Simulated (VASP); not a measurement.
# CrB4: the relaxed cell at several levels

Which functional gives the lattice of CrB4 as experiment finds it, and is a dearer one worth its cost? The levels: PBEsol, LDA, PBE, r2SCAN and PBEsol + D3(BJ). The start is a cell from a database of measured crystal structures.

Calculated with VASP 6.6.1; PBEsol, spin-polarised from a ferromagnetic start (one magnetic atom a cell); plane waves and PAW (Cr_pv, B), in the first sound run; inputs show where later runs differ.

## (1) Set-up

Before any relaxation, the start is as follows. It takes space group Immm (No. 71, orthorhombic). The conventional cell has a = 2.872 Å, b = 4.748 Å, c = 5.486 Å, α = 90.00°, β = 90.00°, γ = 90.00°. Nearest to Cr lie 12 B at 2.10 to 2.22 Å. B has 4 B at 1.71 to 1.85 Å and 3 Cr at 2.10 to 2.22 Å nearest. Farther neighbours are not listed.

Structure file:

```xyz
5
Lattice="-1.4359 2.3741 2.7428 1.4359 -2.3741 2.7428 1.4359 2.3741 -2.7428" Properties=species:S:1:pos:R:3 pbc="T T T"
Cr    0.0000    0.0000    0.0000
B     1.4359    1.4563   -0.8552
B     0.0000    0.9178    3.5980
B     1.4359    1.4563    0.8552
B     0.0000    0.9178    1.8876
```

## (2) Relaxation with PBEsol

Properties are meant for the cell that this level of theory prefers, so cell and atoms are relaxed first (ISIF = 3) until forces and stress are small; EDIFFG sets the threshold. PBEsol restores the gradient expansion of exchange and is tuned for the cells of solids.

Contents of INCAR:

```
SYSTEM = CrB4
PREC = Accurate
ENCUT = 520
EDIFF = 1E-06
NELM = 100
ISMEAR = -1
SIGMA = 0.05
LREAL = .FALSE.
ALGO = Normal
GGA = PS
NBANDS = 22
ISPIN = 2
MAGMOM = 3 0 0 0 0
LASPH = .TRUE.
LMAXMIX = 4
LORBIT = 11
LWAVE = .FALSE.
LCHARG = .FALSE.
KPAR = 2
IBRION = 2
NSW = 60
ISIF = 3
EDIFFG = -0.01
```

Contents of POSCAR:

```
CrB4
1.0
   -1.4358500000      2.3741000000      2.7428000000
    1.4358500000     -2.3741000000      2.7428000000
    1.4358500000      2.3741000000     -2.7428000000
Cr B
1 4
Direct
    0.0000000000      0.0000000000      0.0000000000
    0.1508000000      0.3441000000      0.8067000000
    0.8492000000      0.6559000000      0.1933000000
    0.4626000000      0.6559000000      0.8067000000
    0.5374000000      0.3441000000      0.1933000000
```

Contents of KPOINTS:

```
Automatic mesh
0
Gamma
9 9 9
0 0 0
```

Potentials, in the order of the species: Cr_pv and B (PBE family, release 64).

The run is started by

```
$ mpirun -np 2 vasp_std
```

The log of the run:

```text
[banner, memory and clock lines left out]
running    2 mpi-ranks, on    1 nodes
 distrk:  each k-point on    1 cores,    2 groups
 distr:  one band on    1 cores,    1 groups

 POSCAR found type information on POSCAR CrB
 POSCAR found :  2 types and       5 ions
|                                                                             |
|               ----> ADVICE to this user running VASP <----                  |
|                                                                             |
|     You enforced a specific xc type in the INCAR file but a different       |
|     [... a line on the potential file left out ...]
|     I HOPE YOU KNOW WHAT YOU ARE DOING!                                     |
|                                                                             |

 LDA part: xc-table for (Slater+PW92), standard interpolation
 POSCAR, INCAR and KPOINTS ok, starting setup
 FFT: planning ... GRIDC
 FFT: planning ... GRID_SOFT
 FFT: planning ... GRID
 WAVECAR not read
 entering main loop
       N       E                     dE             d eps       ncg     rms          rms(c)
DAV:   1     0.162545886015E+03    0.16255E+03   -0.11875E+04 11000   0.109E+03
DAV:   2    -0.377254641929E+02   -0.20027E+03   -0.19183E+03 11616   0.317E+02
DAV:   3    -0.456343877802E+02   -0.79089E+01   -0.77954E+01 14008   0.651E+01
DAV:   4    -0.457268542689E+02   -0.92466E-01   -0.92278E-01 13200   0.665E+00
DAV:   5    -0.457285292354E+02   -0.16750E-02   -0.16742E-02 14660   0.788E-01    0.321E+01
DAV:   6    -0.513193885553E+02   -0.55909E+01   -0.13407E+02 12338   0.841E+01    0.324E+01
DAV:   7    -0.405946389020E+02    0.10725E+02   -0.85403E+01 11954   0.848E+01    0.882E+00
DAV:   8    -0.401575450796E+02    0.43709E+00   -0.32094E+00 13122   0.115E+01    0.382E+00
DAV:   9    -0.401160723481E+02    0.41473E-01   -0.14661E-01 13552   0.250E+00    0.186E+00
DAV:  10    -0.400917357384E+02    0.24337E-01   -0.43030E-02 12776   0.160E+00    0.655E-01
DAV:  11    -0.400922404396E+02   -0.50470E-03   -0.70681E-03 12494   0.579E-01    0.181E-01
DAV:  12    -0.400921356226E+02    0.10482E-03   -0.72521E-04 13060   0.195E-01    0.105E-01
DAV:  13    -0.400921410608E+02   -0.54382E-05   -0.48457E-05 12856   0.493E-02    0.318E-02
DAV:  14    -0.400921414996E+02   -0.43878E-06   -0.42446E-06 12872   0.134E-02
   1 F= -.40092141E+02 E0= -.40089919E+02  d E =-.400921E+02  mag=    -0.0001
 curvature:   0.00 expect dE= 0.000E+00 dE for cont linesearch  0.000E+00
 trial: gam= 0.00000 g(F)=  0.450E-01 g(S)=  0.933E-01 ort = 0.000E+00 (trialstep = 0.100E+01)
 search vector abs. value=  0.138E+00
 bond charge predicted
       N       E                     dE             d eps       ncg     rms          rms(c)
DAV:   1    -0.409305058777E+02   -0.83836E+00   -0.14379E+01 11300   0.383E+01    0.105E+01
DAV:   2    -0.418181728739E+02   -0.88767E+00   -0.22191E+01 12588   0.369E+01    0.120E+01
DAV:   3    -0.401417993495E+02    0.16764E+01   -0.10437E+01 12764   0.273E+01    0.176E+00
DAV:   4    -0.401107216113E+02    0.31078E-01   -0.19908E-01 12824   0.344E+00    0.527E-01
DAV:   5    -0.401090391380E+02    0.16825E-02   -0.60034E-03 13186   0.545E-01    0.196E-01
DAV:   6    -0.401088510531E+02    0.18808E-03   -0.65254E-04 12512   0.221E-01    0.581E-02
DAV:   7    -0.401088462891E+02    0.47639E-05   -0.36415E-05 12948   0.616E-02    0.118E-02
DAV:   8    -0.401088460024E+02    0.28679E-06   -0.46585E-06 11070   0.155E-02
   2 F= -.40108846E+02 E0= -.40106355E+02  d E =-.167045E-01  mag=     0.0000
[...]
3 F= -.40132350E+02 E0= -.40130002E+02  d E =-.402083E-01  mag=    -0.0000
[...]
4 F= -.40133664E+02 E0= -.40131378E+02  d E =-.131416E-02  mag=     0.0000
[...]
5 F= -.40133794E+02 E0= -.40131495E+02  d E =-.144424E-02  mag=     0.0000
[...]
6 F= -.40133842E+02 E0= -.40131523E+02  d E =-.481180E-04  mag=     0.0000
 trial-energy change:   -0.000048  1 .order   -0.000046   -0.000138    0.000045
 step:   0.6578(harm=  0.6578)  dis= 0.00057  next Energy=   -40.133846 (dE=-0.519E-04)
 bond charge predicted
       N       E                     dE             d eps       ncg     rms          rms(c)
DAV:   1    -0.401338554769E+02   -0.13180E-04   -0.34533E-04 12020   0.140E-01    0.277E-02
DAV:   2    -0.401338584652E+02   -0.29883E-05   -0.14178E-04 13750   0.927E-02    0.311E-02
DAV:   3    -0.401338479657E+02    0.10499E-04   -0.65686E-05 13038   0.622E-02    0.770E-03
DAV:   4    -0.401338470343E+02    0.93140E-06   -0.19531E-06  6710   0.102E-02
   7 F= -.40133847E+02 E0= -.40131532E+02  d E =-.529468E-04  mag=    -0.0000
 curvature:  -0.34 expect dE=-0.124E-04 dE for cont linesearch -0.641E-08
 trial: gam= 0.24559 g(F)=  0.188E-04 g(S)=  0.175E-04 ort =-0.175E-05 (trialstep = 0.829E+00)
 search vector abs. value=  0.454E-04
 reached required accuracy - stopping structural energy minimisation
```

Run time: 3.4 min. Hardware: 2 MPI ranks of Intel Xeon 6975P-C (Granite Rapids), shared host; peak memory 0.59 GiB.

Lines that name or quote the potential files are left out of all logs, and their timing lines are given in words.

OUTCAR, selected parts (step 2):

```text
ion  position               nearest neighbor table
   1  0.000  0.000  0.000-   5 2.10   2 2.10   3 2.10   4 2.10   4 2.22   3 2.22   4 2.22   5 2.22
                             3 2.22   2 2.22   5 2.22   2 2.22
   2  0.151  0.344  0.807-   4 1.71   5 1.84   3 1.85   3 1.85   1 2.10   1 2.22   1 2.22
   3  0.849  0.656  0.193-   5 1.71   4 1.84   2 1.85   2 1.85   1 2.10   1 2.22   1 2.22
   4  0.463  0.656  0.807-   2 1.71   3 1.84   5 1.85   5 1.85   1 2.10   1 2.22   1 2.22
   5  0.537  0.344  0.193-   3 1.71   2 1.84   4 1.85   4 1.85   1 2.10   1 2.22   1 2.22

  LATTYP: Found a body centered orthorhombic cell.
 ALAT       =     2.8717000000
 B/A-ratio  =     1.6534456942
 C/A-ratio  =     1.9102273914

 Subroutine GETGRP returns: Found  8 space group operations
 (whereof  8 operations were pure point group operations)

The static configuration has the point symmetry D_2h.

 Found    125 irreducible k-points:

   k-points           NKPTS =    125   k-points in BZ     NKDIM =    125   number of bands    NBANDS=     22

   dimension x,y,z NGX =    30 NGY =   30 NGZ =   30
   dimension x,y,z NGXF=    60 NGYF=   60 NGZF=   60

   ENCUT  =  520.0 eV  38.22 Ry    6.18 a.u.   7.25  7.25  7.25*2*pi/ulx,y,z

   NELECT =      24.0000    total number of electrons

 k-points in reciprocal lattice and weights: Automatic mesh
   0.00000000  0.00000000  0.00000000       0.001
   0.11111111 -0.00000000  0.00000000       0.005
   0.22222222 -0.00000000  0.00000000       0.005
   0.33333333 -0.00000000  0.00000000       0.005
   0.44444444 -0.00000000  0.00000000       0.005
   0.00000000  0.11111111 -0.00000000       0.005
   0.11111111  0.11111111  0.00000000       0.011
   0.22222222  0.11111111  0.00000000       0.011
   0.33333333  0.11111111  0.00000000       0.011
[...]
0.44444444 -0.44444444  0.44444444       0.003
  -0.44444444 -0.44444444  0.44444444       0.003

 average (electrostatic) potential at core
       1 -67.6203       2 -23.7645       3 -23.7645       4 -23.7645       5 -23.7645

 E-fermi :   8.7260

 spin component 1
 k-point     1 :       0.0000    0.0000    0.0000
  band No.  band energies     occupation
    ...
      8       3.7444      1.00000
      9       4.3169      1.00000
     10       6.1106      1.00000
     11       6.3539      1.00000
     12       8.0003      1.00000
     13      12.0709      0.00000
     14      12.8382      0.00000
     15      13.2611      0.00000
     16      13.2737      0.00000
     17      13.5087      0.00000
    ...

 k-point     2 :       0.1111   -0.0000    0.0000
  band No.  band energies     occupation
    ...
      8       3.8995      1.00000
      9       5.1275      1.00000
     10       6.0976      1.00000
     11       6.4333      1.00000
     12       7.8982      1.00000
     13      11.7992      0.00000
     14      12.3619      0.00000
     15      12.9206      0.00000
     16      13.0572      0.00000
     17      13.8751      0.00000
    ...

 k-point     3 :       0.2222   -0.0000    0.0000
  band No.  band energies     occupation
    ...
      8       4.2285      1.00000
      9       5.9747      1.00000
     10       6.0156      1.00000
     11       6.7899      1.00000
     12       7.5883      1.00000
     13      11.5193      0.00000
     14      11.5751      0.00000
     15      12.3123      0.00000
     16      12.7530      0.00000
     17      14.7964      0.00000
    ...

 k-point     4 :       0.3333   -0.0000    0.0000
  band No.  band energies     occupation
    ...
      8       4.6812      1.00000
      9       5.8206      1.00000
     10       6.2671      1.00000
     11       7.1214      1.00000
     12       7.4122      1.00000
     13      10.4341      0.00000
     14      11.7039      0.00000
     15      12.1080      0.00000
     16      12.5867      0.00000
     17      15.1231      0.00000
    ...

 k-point     5 :       0.4444   -0.0000    0.0000
  band No.  band energies     occupation
    ...
      8       5.1424      1.00000
      9       5.7237      1.00000
     10       6.0670      1.00000
     11       6.7242      1.00000
     12       8.2421      0.99994
     13       9.3287      0.00001
     14      11.5074      0.00000
     15      12.5198      0.00000
     16      12.5974      0.00000
     17      15.5200      0.00000
    ...

 k-point     6 :       0.0000    0.1111   -0.0000
  band No.  band energies     occupation
    ...
      8       3.8325      1.00000
      9       4.8167      1.00000
     10       5.8546      1.00000
     11       5.9833      1.00000
     12       7.8193      1.00000
     13      11.6228      0.00000
     14      11.9433      0.00000
     15      12.4396      0.00000
     16      12.8231      0.00000
     17      13.9201      0.00000
    ...

  Total        0.0247055     -0.0264155      0.0225383      0.0000000      0.0000000      0.0000000
  in kB        1.0874230     -1.1626885      0.9920350      0.0000000      0.0000000      0.0000000
  external PRESSURE =       0.3055898 kB  Pullay stress =       0.0000000 kB

  energy-cutoff  :      520.00
  volume of cell :       36.40
      direct lattice vectors                 reciprocal lattice vectors
    -1.414309843  2.355117645  2.732047042     0.000000000  0.212303619  0.183012954
     1.414309843 -2.355117645  2.732047042     0.353529322  0.000000000  0.183012954
     1.414309843  2.355117645 -2.732047042     0.353529322  0.212303619  0.000000000

 POSITION                                       TOTAL-FORCE (eV/Angst)
 -----------------------------------------------------------------------------------
      0.00000      0.00000      0.00000        -0.000000      0.000000     -0.000000
      1.41431      1.43270     -0.86121        -0.000000     -0.003925     -0.009065
      0.00000      0.92242      3.59326         0.000000      0.003925      0.009065
      1.41431      1.43270      0.86121        -0.000000     -0.003925      0.009065
     -0.00000      0.92242      1.87083        -0.000000      0.003925     -0.009065
 -----------------------------------------------------------------------------------
    total drift:                                0.000000     -0.000000      0.000000

  FREE ENERGIE OF THE ION-ELECTRON SYSTEM (eV)
  ---------------------------------------------------
  free  energy   TOTEN  =       -40.1338470343 eV

  energy  without entropy=      -40.1292179317  energy(sigma->0) =      -40.13153248

 reached required accuracy - stopping structural energy minimisation

 total charge
# of ion       s       p       d       tot
------------------------------------------
    1        0.364   6.543   4.583  11.490
    2        0.692   1.277   0.000   1.970
    3        0.692   1.277   0.000   1.970
    4        0.692   1.277   0.000   1.970
    5        0.692   1.277   0.000   1.970
--------------------------------------------------
tot          3.134  11.653   4.583  19.369

 magnetization (x)
# of ion       s       p       d       tot
------------------------------------------
    1       -0.000  -0.000  -0.000  -0.000
    2        0.000   0.000   0.000   0.000
    3        0.000   0.000   0.000   0.000
    4        0.000   0.000   0.000   0.000
    5        0.000   0.000   0.000   0.000
--------------------------------------------------
tot         -0.000   0.000  -0.000  -0.000

[... 4 further parts left out ...]
```

CONTCAR:

```
CrB4
   1.00000000000000
    -1.4143098429887340    2.3551176445928412    2.7320470423059251
     1.4143098429887340   -2.3551176445928412    2.7320470423059251
     1.4143098429887340    2.3551176445928412   -2.7320470423059251
  Cr              B
     1     4
Direct
     0.0000000000000000    0.0000000000000000    0.0000000000000000
     0.1465535332812014    0.3423870091886835    0.8041665240925179
     0.8534464667187986    0.6576129908113165    0.1958334759074821
     0.4617795149038345    0.6576129908113165    0.8041665240925179
     0.5382204850961656    0.3423870091886835    0.1958334759074821
```

The moments of the start collapse, so the state is non-magnetic; other starts or orders were not tried. The PAW data sets were made with PBE, which is usual practice but a small mismatch for other functionals. The run keeps the 8 symmetry operations of its start, so it cannot find a distortion of lower symmetry.

The steps of the relaxation:

| step | energy less that of the first step (eV) | largest force (eV/Å) | pressure (GPa) | volume (Å³) |
| --- | --- | --- | --- | --- |
| 1 | 0.0000 | 0.4830 | -7.17 | 37.40 |
| 2 | -0.0167 | 0.4100 | 7.01 | 35.61 |
| 3 | -0.0402 | 0.1223 | 0.45 | 36.37 |
| 4 | -0.0415 | 0.0161 | -0.25 | 36.42 |
| 5 | -0.0417 | 0.0155 | -0.07 | 36.41 |
| 6 | -0.0417 | 0.0143 | 0.12 | 36.40 |
| 7 | -0.0417 | 0.0099 | 0.03 | 36.40 |

| conventional cell, symmetrised | before | after | change |
| --- | --- | --- | --- |
| a (Å) | 2.872 | 2.829 | -1.5 % |
| b (Å) | 4.748 | 4.710 | -0.8 % |
| c (Å) | 5.486 | 5.464 | -0.4 % |
| volume (Å³/atom) | 7.48 | 7.28 | -2.7 % |

The atoms that moved most (Å, as changes of fractional coordinates times the final cell):

| atom | dx | dy | dz | length |
| --- | --- | --- | --- | --- |
| B5 | 0.000 | 0.012 | -0.009 | 0.015 |
| B3 | 0.000 | 0.012 | 0.009 | 0.015 |
| B2 | 0.000 | -0.012 | -0.009 | 0.015 |
| B4 | 0.000 | -0.012 | 0.009 | 0.015 |

The relaxed structure:

```xyz
5
Lattice="-1.4143 2.3551 2.7320 1.4143 -2.3551 2.7320 1.4143 2.3551 -2.7320" Properties=species:S:1:pos:R:3 pbc="T T T"
Cr    0.0000    0.0000    0.0000
B     1.4143    1.4327   -0.8612
B     0.0000    0.9224    3.5933
B     1.4143    1.4327    0.8612
B     0.0000    0.9224    1.8708
```

This step gave:

| Property | Result |
| --- | --- |
| electrons | 24 |
| bands | 22 |
| irreducible k points | 125 |
| symmetry operations | 8 |
| free energy (TOTEN) | -40.13 eV |
| energy at zero smearing | -40.13 eV |
| Fermi energy | 8.726 eV |
| pressure | 0.03056 GPa |
| metallic | yes |
| SCF cycles over all ionic steps | 50 |

The spin moment in the PAW sphere vanishes on all atoms.

It ends with a largest force of 0.010 eV/Å and a pressure of 0.03 GPa. The volume lies -2.7 % from that of the database's start, which holds the thermal and zero-point expansion of its experiment. The conventional cell has a = 2.829, b = 4.710 and c = 5.464 Å.

(Continued in part 2 of 3.)

[Lines on the potential files, build, host, timing and source positions are cut from VASP's logs without a mark.]

[Logs are printed without paths, hosts, clocks, repeated set-up lines and the standing remarks that a program may print on its own settings, such as how far it seeks lower states.]

[Hosts, paths, dates, database ids (printed as entryN), source tags and the programs' standing remarks are cut or masked in the printed files.]

[A measured line is paired with the nearest computed mode of its activity, which favours agreement.]

[In band tables of VASP the shares of atoms and orbitals are scaled to a sum of 1 inside the atoms' spheres.]
